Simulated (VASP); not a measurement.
## Rb2Te: band edges, masses and strain

Aim: the gap of Rb2Te, the masses at its band edges and their response to strain. The start is a computed cell from the Materials Project.

Calculated with VASP 6.6.1; LDA; plane waves and PAW (Rb_sv, Te), in the first sound run; inputs show where later runs differ.

Most raw output is cut from this account.

## (1) The structure

The structure is cubic, space group Fm-3m (No. 225). Conventional cell: a = 8.562 Å, b = 8.562 Å, c = 8.562 Å, α = 90.00°, β = 90.00°, γ = 90.00°. Nearest to Rb lie 4 Te at 3.71 Å. Nearest to Te lie 8 Rb at 3.71 Å. Farther neighbours and most contacts between anions are not listed.

As a file:

```cif
data_structure
_symmetry_space_group_name_H-M 'P 1'
_symmetry_Int_Tables_number 1
_cell_length_a 6.0544
_cell_length_b 6.0544
_cell_length_c 6.0544
_cell_angle_alpha 60.000
_cell_angle_beta 60.000
_cell_angle_gamma 60.000
_cell_volume 156.93
loop_
_atom_site_label
_atom_site_type_symbol
_atom_site_fract_x
_atom_site_fract_y
_atom_site_fract_z
_atom_site_occupancy
Rb1 Rb 0.25000 0.25000 0.25000 1
Rb2 Rb 0.75000 0.75000 0.75000 1
Te3 Te 0.00000 0.00000 0.00000 1
```

## (2) Relaxation of the atoms

The cell is kept as given; the atoms are relaxed first, so that no residual force shifts the band edges.

INCAR reads:

```
SYSTEM = Rb2Te
PREC = Accurate
ENCUT = 400
EDIFF = 1E-06
NELM = 100
ISMEAR = 0
SIGMA = 0.02
LREAL = .FALSE.
ALGO = Normal
GGA = CA
NBANDS = 18
LORBIT = 11
LWAVE = .FALSE.
LCHARG = .FALSE.
KPAR = 4
IBRION = 2
NSW = 40
ISIF = 2
EDIFFG = -0.005
```

POSCAR reads:

```
Rb2Te
1.0
    0.0000000000      4.2811040000      4.2811040000
    4.2811040000      0.0000000000      4.2811040000
    4.2811040000      4.2811040000      0.0000000000
Rb Te
2 1
Direct
    0.2500000000      0.2500000000      0.2500000000
    0.7500000000      0.7500000000      0.7500000000
    0.0000000000      0.0000000000      0.0000000000
```

KPOINTS reads:

```
Automatic mesh
0
Gamma
6 6 6
0 0 0
```

Potentials, in the order of the species: Rb_sv and Te (LDA family, release 64).

On the command line:

```bash
$ mpirun -np 4 vasp_std
```

Elapsed: 5 s, on 4 MPI ranks of Intel Xeon 6975P-C (Granite Rapids), shared host; peak memory 0.79 GiB.

The gap is read on the k-mesh alone, so it is an upper bound where the band edges lie off the mesh. The run keeps the 48 symmetry operations of its start, so it cannot find a distortion of lower symmetry.

The forces vanish from the start, and no atom moves.

This step gave:

```yaml
scf_cycles: 15
electrons: 24
bands: 18
irreducible_k_points: 16
symmetry_operations: 48
free_energy_toten: -8.916 eV
fermi_energy: -0.1633 eV
pressure: -1.234 GPa
metallic: no
valence_top_at_k: 0.5, 0.5, 0
conduction_bottom_at_k: 0, 0, 0
least_direct_gap_at_k: 0, 0, 0
gap_on_the_k_mesh: 1.662 eV
least_direct_gap_on_the_k_mesh: 1.867 eV
```

## (3) Bands on a dense mesh

A dense even mesh and a path are solved together, since either alone can miss a band edge.

INCAR: that of step 2 with these lines changed.

```diff
@@ -10,3 +10,3 @@
 GGA = CA
-NBANDS = 18
+NBANDS = 25
 LORBIT = 11
@@ -15,5 +15,2 @@
 KPAR = 4
-IBRION = 2
-NSW = 40
 ISIF = 2
-EDIFFG = -0.005
```

POSCAR is that of step 2.

KPOINTS reads:

```
Automatic mesh
0
Gamma
8 8 8
0 0 0
```

KPOINTS_OPT reads:

```
Line mode
24
Line-mode
Reciprocal
  0.00000000   0.00000000   0.00000000 GAMMA
  0.50000000   0.00000000   0.50000000 X

  0.50000000   0.00000000   0.50000000 X
  0.50000000   0.25000000   0.75000000 W

  0.50000000   0.25000000   0.75000000 W
  0.37500000   0.37500000   0.75000000 K

  0.37500000   0.37500000   0.75000000 K
  0.00000000   0.00000000   0.00000000 GAMMA

  0.00000000   0.00000000   0.00000000 GAMMA
  0.50000000   0.50000000   0.50000000 L

  0.50000000   0.50000000   0.50000000 L
  0.62500000   0.25000000   0.62500000 U

  0.62500000   0.25000000   0.62500000 U
  0.50000000   0.25000000   0.75000000 W

  0.50000000   0.25000000   0.75000000 W
  0.50000000   0.50000000   0.50000000 L

  0.50000000   0.50000000   0.50000000 L
  0.37500000   0.37500000   0.75000000 K

  0.62500000   0.25000000   0.62500000 U
  0.50000000   0.00000000   0.50000000 X
```

On the command line:

```bash
$ mpirun -np 4 vasp_std
```

The job ended after 50 s (4 MPI ranks; peak memory 1.1 GiB; 3.3 min of CPU time).

This step gave:

* bands: 25
* irreducible k-points: 29
* Fermi energy: -0.1222 eV
* least gap on mesh and path: 1.662 eV
* least direct gap on mesh and path: 1.868 eV

The electronic bands at the labelled points (eV, zero at the valence-band top; v1 is the highest filled band, c1 the lowest empty one):

| point | v4 | v3 | v2 | v1 | c1 | c2 | c3 | c4 |
| --- | --- | --- | --- | --- | --- | --- | --- | --- |
| Γ | -8.60 | -0.21 | -0.21 | -0.21 | 1.66 | 4.24 | 4.24 | 6.20 |
| 0.48 of the way | -8.47 | -0.60 | -0.11 | -0.11 | 2.86 | 3.86 | 4.58 | 4.89 |
| X | -8.36 | -0.80 | 0.00 | 0.00 | 2.84 | 3.77 | 5.18 | 5.42 |
| 0.48 of the way | -8.36 | -0.70 | -0.12 | 0.00 | 2.91 | 3.92 | 4.98 | 5.40 |
| W | -8.36 | -0.42 | -0.42 | -0.01 | 3.01 | 4.38 | 4.38 | 5.26 |
| 0.48 of the way | -8.36 | -0.55 | -0.29 | -0.01 | 3.01 | 4.14 | 4.68 | 5.26 |
| K | -8.36 | -0.60 | -0.22 | -0.02 | 3.02 | 4.02 | 4.97 | 5.27 |
| 0.48 of the way | -8.45 | -0.53 | -0.17 | -0.12 | 3.05 | 4.14 | 4.36 | 5.14 |
| Γ | -8.60 | -0.21 | -0.21 | -0.21 | 1.66 | 4.24 | 4.24 | 6.20 |
| 0.48 of the way | -8.50 | -0.49 | -0.15 | -0.15 | 2.57 | 4.33 | 4.33 | 5.19 |
| L | -8.40 | -0.62 | -0.08 | -0.08 | 3.55 | 3.94 | 4.54 | 4.54 |
| 0.48 of the way | -8.38 | -0.55 | -0.21 | -0.06 | 3.44 | 3.89 | 4.72 | 4.72 |
| U | -8.36 | -0.60 | -0.22 | -0.02 | 3.02 | 4.02 | 4.97 | 5.27 |
| 0.52 of the way | -8.36 | -0.55 | -0.29 | -0.01 | 3.01 | 4.14 | 4.68 | 5.26 |
| W | -8.36 | -0.42 | -0.42 | -0.01 | 3.01 | 4.38 | 4.38 | 5.26 |
| 0.52 of the way | -8.38 | -0.53 | -0.25 | -0.05 | 3.36 | 3.99 | 4.66 | 4.78 |
| L | -8.40 | -0.62 | -0.08 | -0.08 | 3.55 | 3.94 | 4.54 | 4.54 |
| 0.48 of the way | -8.38 | -0.55 | -0.21 | -0.06 | 3.44 | 3.89 | 4.72 | 4.72 |
| K | -8.36 | -0.60 | -0.22 | -0.02 | 3.02 | 4.02 | 4.97 | 5.27 |
| jump to U | -8.36 | -0.60 | -0.22 | -0.02 | 3.02 | 4.02 | 4.97 | 5.27 |
| 0.48 of the way | -8.36 | -0.74 | -0.07 | -0.01 | 2.89 | 3.85 | 5.21 | 5.23 |
| X | -8.36 | -0.80 | 0.00 | 0.00 | 2.84 | 3.77 | 5.18 | 5.42 |

Of the projections kept (Rb, Te), the largest for each band there; the rest of the weight can lie on other orbitals:

| point | v4 | v3 | v2 | v1 | c1 | c2 | c3 | c4 |
| --- | --- | --- | --- | --- | --- | --- | --- | --- |
| Γ | Te 0.99 | Te 0.93 | Te 0.93 | Te 0.93 | Te 0.52 | Rb 0.90 | Rb 0.90 | Rb 0.62 |
| X | Te 0.89 | Te 0.90 | Te 0.91 | Te 0.91 | Rb 0.90 | Rb 0.88 | Rb 1.00 | Te 0.71 |
| W | Te 0.89 | Te 0.90 | Te 0.90 | Te 0.90 | Rb 0.82 | Rb 0.63 | Rb 0.63 | Rb 0.85 |
| K | Te 0.89 | Te 0.90 | Te 0.89 | Te 0.91 | Rb 0.80 | Rb 0.71 | Te 0.56 | Rb 0.86 |
| Γ | Te 0.99 | Te 0.93 | Te 0.93 | Te 0.93 | Te 0.52 | Rb 0.90 | Rb 0.90 | Rb 0.62 |
| L | Te 0.90 | Te 0.87 | Te 0.92 | Te 0.92 | Rb 0.67 | Te 0.62 | Rb 0.87 | Rb 0.87 |

At this level the gap is 1.66 eV.

The path shows an indirect gap of 1.66 eV (valence top at X, conduction bottom at Γ). The least direct gap is 1.87 eV.

## (4) Effective masses

Masses follow from the curvature at each edge; two step lengths test the parabola and the numerical noise.

INCAR reads:

```
SYSTEM = Rb2Te
PREC = Accurate
ENCUT = 400
EDIFF = 1E-08
NELM = 100
ISMEAR = 0
SIGMA = 0.02
LREAL = .FALSE.
ALGO = Normal
GGA = CA
NBANDS = 18
LORBIT = 11
LWAVE = .FALSE.
LCHARG = .FALSE.
KPAR = 4
```

POSCAR is that of step 3.

KPOINTS reads:

```
Automatic mesh
0
Gamma
6 6 6
0 0 0
```

KPOINTS_OPT reads:

```
points round the band edges
26
Reciprocal
  0.5000000000   0.5000000000   0.0000000000 1
  0.0000000000   0.0000000000   0.0000000000 1
  0.5000000000   0.4945491291  -0.0054508709 1
  0.5000000000   0.5054508709   0.0054508709 1
  0.4945491291   0.5000000000  -0.0054508709 1
  0.5054508709   0.5000000000   0.0054508709 1
  0.4945491291   0.4945491291   0.0000000000 1
  0.5054508709   0.5054508709   0.0000000000 1
  0.5000000000   0.4795592341  -0.0204407659 1
  0.5000000000   0.5204407659   0.0204407659 1
  0.4795592341   0.5000000000  -0.0204407659 1
  0.5204407659   0.5000000000   0.0204407659 1
  0.4795592341   0.4795592341   0.0000000000 1
  0.5204407659   0.5204407659   0.0000000000 1
 -0.0000000000  -0.0054508709  -0.0054508709 1
  0.0000000000   0.0054508709   0.0054508709 1
 -0.0054508709   0.0000000000  -0.0054508709 1
  0.0054508709   0.0000000000   0.0054508709 1
 -0.0054508709  -0.0054508709   0.0000000000 1
  0.0054508709   0.0054508709   0.0000000000 1
 -0.0000000000  -0.0204407659  -0.0204407659 1
  0.0000000000   0.0204407659   0.0204407659 1
 -0.0204407659   0.0000000000  -0.0204407659 1
  0.0204407659   0.0000000000   0.0204407659 1
 -0.0204407659  -0.0204407659   0.0000000000 1
  0.0204407659   0.0204407659   0.0000000000 1
```

On the command line:

```bash
$ mpirun -np 4 vasp_std
```

It took 9.6 s on 4 MPI ranks; peak memory 0.85 GiB.

Numbers from this step:

* SCF cycles: 17
* bands: 18
* irreducible k-points: 16
* Fermi energy: -0.1633 eV

Central differences; holes have negative curvature. Effective masses along the Cartesian axes:

| edge | band from the gap | direction | step (Å⁻¹) | mass (electron masses) |
| --- | --- | --- | --- | --- |
| VBM | -1 | x | 0.008 | -20.88 |
| VBM | -2 | x | 0.008 | -0.9126 |
| VBM | -1 | y | 0.008 | -20.88 |
| VBM | -2 | y | 0.008 | -0.9126 |
| VBM | -1 | z | 0.008 | -4.306 |
| VBM | -2 | z | 0.008 | -4.306 |
| VBM | -1 | x | 0.03 | -21 |
| VBM | -2 | x | 0.03 | -0.9144 |
| VBM | -1 | y | 0.03 | -21 |
| VBM | -2 | y | 0.03 | -0.9144 |
| VBM | -1 | z | 0.03 | -4.308 |
| VBM | -2 | z | 0.03 | -4.308 |
| CBM | 1 | x | 0.008 | 0.2797 |
| CBM | 1 | y | 0.008 | 0.2797 |
| CBM | 1 | z | 0.008 | 0.2797 |
| CBM | 1 | x | 0.03 | 0.2809 |
| CBM | 1 | y | 0.03 | 0.2809 |
| CBM | 1 | z | 0.03 | 0.2809 |

The run ends at a pressure of -1.23 GPa.

## (5) Bands with spin-orbit coupling

This step: LDA, spin-orbit coupling; plane waves and PAW (Rb_sv, Te) (VASP 6.6.1).

Spin-orbit coupling can split and shift the band edges, more so for heavy elements, so the bands are solved again with spinors.

INCAR reads:

```
SYSTEM = Rb2Te
PREC = Accurate
ENCUT = 400
EDIFF = 1E-06
NELM = 100
ISMEAR = 0
SIGMA = 0.02
LREAL = .FALSE.
ALGO = Normal
GGA = CA
LNONCOLLINEAR = .TRUE.
MAGMOM = 0 0 0 0 0 0 0 0 0
NBANDS = 36
GGA_COMPAT = .FALSE.
LASPH = .TRUE.
LSORBIT = .TRUE.
LORBIT = 11
LWAVE = .FALSE.
LCHARG = .FALSE.
KPAR = 4
ISIF = 2
```

POSCAR is that of step 4.

KPOINTS is that of step 4.

KPOINTS_OPT reads:

```
Line mode
16
Line-mode
Reciprocal
  0.00000000   0.00000000   0.00000000 GAMMA
  0.50000000   0.00000000   0.50000000 X

  0.50000000   0.00000000   0.50000000 X
  0.50000000   0.25000000   0.75000000 W

  0.50000000   0.25000000   0.75000000 W
  0.37500000   0.37500000   0.75000000 K

  0.37500000   0.37500000   0.75000000 K
  0.00000000   0.00000000   0.00000000 GAMMA

  0.00000000   0.00000000   0.00000000 GAMMA
  0.50000000   0.50000000   0.50000000 L

  0.50000000   0.50000000   0.50000000 L
  0.62500000   0.25000000   0.62500000 U

  0.62500000   0.25000000   0.62500000 U
  0.50000000   0.25000000   0.75000000 W

  0.50000000   0.25000000   0.75000000 W
  0.50000000   0.50000000   0.50000000 L

  0.50000000   0.50000000   0.50000000 L
  0.37500000   0.37500000   0.75000000 K

  0.62500000   0.25000000   0.62500000 U
  0.50000000   0.00000000   0.50000000 X
```

On the command line:

```bash
$ mpirun -np 4 vasp_ncl
```

The job ended after 2.3 min (4 MPI ranks; peak memory 1.9 GiB; 9.3 min of CPU time).

LASPH is switched on together with spin-orbit coupling, so the change from the scalar run holds both.

Numbers from this step:

```
SCF cycles                        : 15
bands                             : 36
free energy (TOTEN)               : -9.074 eV
Fermi energy                      : -0.0141 eV
pressure                          : -1.224 GPa
least gap on mesh and path        : 1.475 eV
least direct gap on mesh and path : 1.673 eV
valence top at k                  : 0.5, 0, 0.5
```

The spin moment in the PAW sphere vanishes on all atoms.

On-site spin-orbit energy by atom:

| atom | on-site spin-orbit energy (eV) |
| --- | --- |
| Rb1 | -0.058 |
| Rb2 | -0.058 |
| Te3 | -0.203 |

Electronic bands along the path, in eV, zero at the valence-band top; v1 is the highest filled band, c1 the lowest empty one:

| point | v4 | v3 | v2 | v1 | c1 | c2 | c3 | c4 |
| --- | --- | --- | --- | --- | --- | --- | --- | --- |
| Γ | -0.20 | -0.20 | -0.20 | -0.20 | 1.48 | 1.48 | 4.05 | 4.05 |
| 0.53 of the way | -0.36 | -0.36 | -0.09 | -0.09 | 2.83 | 2.83 | 3.64 | 3.64 |
| X | -0.31 | -0.31 | 0.00 | 0.00 | 2.65 | 2.65 | 3.58 | 3.58 |
| 0.47 of the way | -0.35 | -0.35 | -0.05 | -0.05 | 2.72 | 2.72 | 3.73 | 3.73 |
| W | -0.44 | -0.44 | -0.11 | -0.11 | 2.82 | 2.82 | 4.15 | 4.15 |
| 0.53 of the way | -0.41 | -0.41 | -0.10 | -0.10 | 2.83 | 2.83 | 3.92 | 3.92 |
| K | -0.39 | -0.39 | -0.09 | -0.09 | 2.83 | 2.83 | 3.83 | 3.83 |
| 0.53 of the way | -0.37 | -0.37 | -0.14 | -0.14 | 2.68 | 2.68 | 4.02 | 4.02 |
| Γ | -0.20 | -0.20 | -0.20 | -0.20 | 1.48 | 1.48 | 4.05 | 4.05 |
| 0.47 of the way | -0.36 | -0.36 | -0.14 | -0.14 | 2.35 | 2.35 | 4.13 | 4.13 |
| L | -0.37 | -0.37 | -0.06 | -0.06 | 3.37 | 3.37 | 3.76 | 3.76 |
| 0.47 of the way | -0.39 | -0.39 | -0.11 | -0.11 | 3.27 | 3.27 | 3.69 | 3.69 |
| U | -0.39 | -0.39 | -0.09 | -0.09 | 2.83 | 2.83 | 3.83 | 3.83 |
| 0.47 of the way | -0.41 | -0.41 | -0.10 | -0.10 | 2.83 | 2.83 | 3.92 | 3.92 |
| W | -0.44 | -0.44 | -0.11 | -0.11 | 2.82 | 2.82 | 4.15 | 4.15 |
| 0.47 of the way | -0.41 | -0.41 | -0.12 | -0.12 | 3.11 | 3.11 | 3.88 | 3.88 |
| L | -0.37 | -0.37 | -0.06 | -0.06 | 3.37 | 3.37 | 3.76 | 3.76 |
| 0.47 of the way | -0.39 | -0.39 | -0.11 | -0.11 | 3.27 | 3.27 | 3.69 | 3.69 |
| K | -0.39 | -0.39 | -0.09 | -0.09 | 2.83 | 2.83 | 3.83 | 3.83 |
| jump to U | -0.39 | -0.39 | -0.09 | -0.09 | 2.83 | 2.83 | 3.83 | 3.83 |
| 0.47 of the way | -0.33 | -0.33 | -0.04 | -0.04 | 2.70 | 2.70 | 3.67 | 3.67 |
| X | -0.31 | -0.31 | 0.00 | 0.00 | 2.65 | 2.65 | 3.58 | 3.58 |

Of the projections kept (Rb, Te), the largest for each band there; the rest of the weight can lie on other orbitals:

| point | v4 | v3 | v2 | v1 | c1 | c2 | c3 | c4 |
| --- | --- | --- | --- | --- | --- | --- | --- | --- |
| Γ | Te 0.92 | Te 0.92 | Te 0.92 | Te 0.92 | Te 0.52 | Te 0.52 | Rb 0.90 | Rb 0.90 |
| X | Te 0.90 | Te 0.90 | Te 0.90 | Te 0.90 | Rb 0.90 | Rb 0.90 | Rb 0.88 | Rb 0.88 |
| W | Te 0.89 | Te 0.89 | Te 0.90 | Te 0.90 | Rb 0.82 | Rb 0.82 | Rb 0.63 | Rb 0.63 |
| K | Te 0.89 | Te 0.89 | Te 0.90 | Te 0.90 | Rb 0.80 | Rb 0.80 | Rb 0.71 | Rb 0.71 |
| Γ | Te 0.92 | Te 0.92 | Te 0.92 | Te 0.92 | Te 0.52 | Te 0.52 | Rb 0.90 | Rb 0.90 |
| L | Te 0.91 | Te 0.91 | Te 0.91 | Te 0.91 | Rb 0.67 | Rb 0.67 | Te 0.62 | Te 0.62 |

## (6) Effective masses with spin-orbit coupling

The masses are taken again with the coupling, at the edges of the step before.

INCAR: that of step 5 with these lines changed.

```diff
@@ -3,3 +3,3 @@
 ENCUT = 400
-EDIFF = 1E-06
+EDIFF = 1E-08
 NELM = 100
@@ -20,2 +20 @@
 KPAR = 4
-ISIF = 2
```

POSCAR is that of step 5.

KPOINTS is that of step 5.

KPOINTS_OPT reads:

```
points round the band edges
26
Reciprocal
  0.5000000000   0.0000000000   0.5000000000 1
  0.0000000000   0.0000000000   0.0000000000 1
  0.5000000000  -0.0054508709   0.4945491291 1
  0.5000000000   0.0054508709   0.5054508709 1
  0.4945491291   0.0000000000   0.4945491291 1
  0.5054508709   0.0000000000   0.5054508709 1
  0.4945491291  -0.0054508709   0.5000000000 1
  0.5054508709   0.0054508709   0.5000000000 1
  0.5000000000  -0.0204407659   0.4795592341 1
  0.5000000000   0.0204407659   0.5204407659 1
  0.4795592341   0.0000000000   0.4795592341 1
  0.5204407659   0.0000000000   0.5204407659 1
  0.4795592341  -0.0204407659   0.5000000000 1
  0.5204407659   0.0204407659   0.5000000000 1
 -0.0000000000  -0.0054508709  -0.0054508709 1
  0.0000000000   0.0054508709   0.0054508709 1
 -0.0054508709   0.0000000000  -0.0054508709 1
  0.0054508709   0.0000000000   0.0054508709 1
 -0.0054508709  -0.0054508709   0.0000000000 1
  0.0054508709   0.0054508709   0.0000000000 1
 -0.0000000000  -0.0204407659  -0.0204407659 1
  0.0000000000   0.0204407659   0.0204407659 1
 -0.0204407659   0.0000000000  -0.0204407659 1
  0.0204407659   0.0000000000   0.0204407659 1
 -0.0204407659  -0.0204407659   0.0000000000 1
  0.0204407659   0.0204407659   0.0000000000 1
```

On the command line:

```bash
$ mpirun -np 4 vasp_ncl
```

Run time: 54 s. Hardware: 4 MPI ranks; peak memory 1.8 GiB.

This step gave:

```yaml
scf_cycles: 18
fermi_energy: -0.0265 eV
pressure: -1.221 GPa
```

The spin moment in the PAW sphere vanishes on all atoms.

On-site spin-orbit energy by atom:

| atom | on-site spin-orbit energy (eV) |
| --- | --- |
| Rb1 | -0.058 |
| Rb2 | -0.058 |
| Te3 | -0.203 |

Central differences; holes have negative curvature. Effective masses along the Cartesian axes:

| edge | band from the gap | direction | step (Å⁻¹) | mass (electron masses) |
| --- | --- | --- | --- | --- |
| VBM | -1 | x | 0.008 | -1.637 |
| VBM | -2 | x | 0.008 | -1.637 |
| VBM | -1 | y | 0.008 | -4.508 |
| VBM | -2 | y | 0.008 | -4.508 |
| VBM | -1 | z | 0.008 | -1.637 |
| VBM | -2 | z | 0.008 | -1.637 |
| VBM | -1 | x | 0.03 | -1.648 |
| VBM | -2 | x | 0.03 | -1.648 |
| VBM | -1 | y | 0.03 | -4.511 |
| VBM | -2 | y | 0.03 | -4.511 |
| VBM | -1 | z | 0.03 | -1.648 |
| VBM | -2 | z | 0.03 | -1.648 |
| CBM | 1 | x | 0.008 | 0.2764 |
| CBM | 2 | x | 0.008 | 0.2764 |
| CBM | 1 | y | 0.008 | 0.2764 |
| CBM | 2 | y | 0.008 | 0.2764 |
| CBM | 1 | z | 0.008 | 0.2764 |
| CBM | 2 | z | 0.008 | 0.2764 |
| CBM | 1 | x | 0.03 | 0.2776 |
| CBM | 2 | x | 0.03 | 0.2776 |
| CBM | 1 | y | 0.03 | 0.2776 |
| CBM | 2 | y | 0.03 | 0.2776 |
| CBM | 1 | z | 0.03 | 0.2776 |
| CBM | 2 | z | 0.03 | 0.2776 |

## (7) Dielectric tensor, Born charges and zone-centre modes

This step: LDA; plane waves and PAW (Rb_sv, Te) (VASP 6.6.1).

Perturbation theory gives the screening, the Born charges and the zone-centre modes; it wants a tight threshold.

INCAR reads:

```
SYSTEM = Rb2Te
PREC = Accurate
ENCUT = 400
EDIFF = 1E-08
NELM = 100
ISMEAR = 0
SIGMA = 0.02
LREAL = .FALSE.
ALGO = Normal
GGA = CA
NBANDS = 18
LORBIT = 11
LWAVE = .FALSE.
LCHARG = .FALSE.
KPAR = 4
IBRION = 8
LEPSILON = .TRUE.
```

POSCAR is that of step 6.

KPOINTS reads:

```
Automatic mesh
0
Gamma
8 8 8
0 0 0
```

On the command line:

```bash
$ mpirun -np 4 vasp_std
```

The job ended after 3.4 min (4 MPI ranks; peak memory 2.2 GiB; 13 min of CPU time).

Energies printed during the response cycles are not total energies of the cell. The dielectric response converges more slowly with the mesh than energies do, so tensor and charges may still move on a finer one.

This step gave:

```
bands                     : 18
irreducible k-points      : 29
pressure of the cell      : -1.234 GPa
largest force of the cell : 0 eV/Å
Fermi energy              : -0.1646 eV
valence top at k          : 0.5, 0.5, 0
```

Electronic dielectric tensor with local fields:

```
3.57 0.00 0.00
0.00 3.57 0.00
0.00 0.00 3.57
```

Ionic part of the static dielectric tensor:

```
3.07 0.00 0.00
0.00 3.07 0.00
0.00 0.00 3.07
```

Born effective charge (e), principal values of the symmetric part by kind of site:

| atom | atoms with these values | low | middle | high | mean |
| --- | --- | --- | --- | --- | --- |
| Rb1 | 2 | 0.98 | 0.98 | 0.98 | 0.98 |
| Te3 | 1 | -1.96 | -1.96 | -1.96 | -1.96 |

In full for Te3:

```
-1.96  0.00  0.00
 0.00 -1.96  0.00
 0.00  0.00 -1.96
```

Infrared lines, with heights relative to the strongest:

| position (cm⁻¹) | lines merged | squared mode dipole, relative |
| --- | --- | --- |
| 65 | 3 | 0.0 |
| 73 | 3 | 100 |

Transverse limit, no LO-TO splitting. The modes at Γ (shares of kinetic energy by element, %):

| mode | frequency (cm⁻¹) | symmetry | IR | Rb % | Te % |
| --- | --- | --- | --- | --- | --- |
| 1 | -0.1 | acoustic | 4.5e-8 | 57 | 43 |
| 2 | -0.1 | acoustic | 4.5e-8 | 57 | 43 |
| 3 | -0.1 | acoustic | 4.5e-8 | 57 | 43 |
| 4 | 65.3 | T2g | 0 | 100 | 0 |
| 5 | 65.3 | T2g | 0 | 100 | 0 |
| 6 | 65.3 | T2g | 0 | 100 | 0 |
| 7 | 73.1 | T1u | 0.052 | 43 | 57 |
| 8 | 73.1 | T1u | 0.052 | 43 | 57 |
| 9 | 73.1 | T1u | 0.052 | 43 | 57 |

Displacements in mode 4 (65.3 cm⁻¹), the largest set to 1:
```
Rb1 -0.27  0.33  1.00
Rb2  0.27 -0.33 -1.00
Te3  0.00  0.00  0.00
```

Displacements in mode 8 (73.1 cm⁻¹), the largest set to 1:
```
Rb1  0.21 -0.32 -0.75
Rb2  0.21 -0.32 -0.75
Te3 -0.29  0.43  1.00
```

(Part 1 of 3 ends here.)

[Lines on the potential files, build, host, timing and source positions are cut from VASP's logs without a mark.]

[Logs are printed without paths, hosts, clocks, repeated set-up lines and the standing remarks that a program may print on its own settings, such as how far it seeks lower states.]

[Hosts, paths, dates, database ids (printed as entryN), source tags and the programs' standing remarks are cut or masked in the printed files.]

[In band tables of VASP the shares of atoms and orbitals are scaled to a sum of 1 inside the atoms' spheres.]
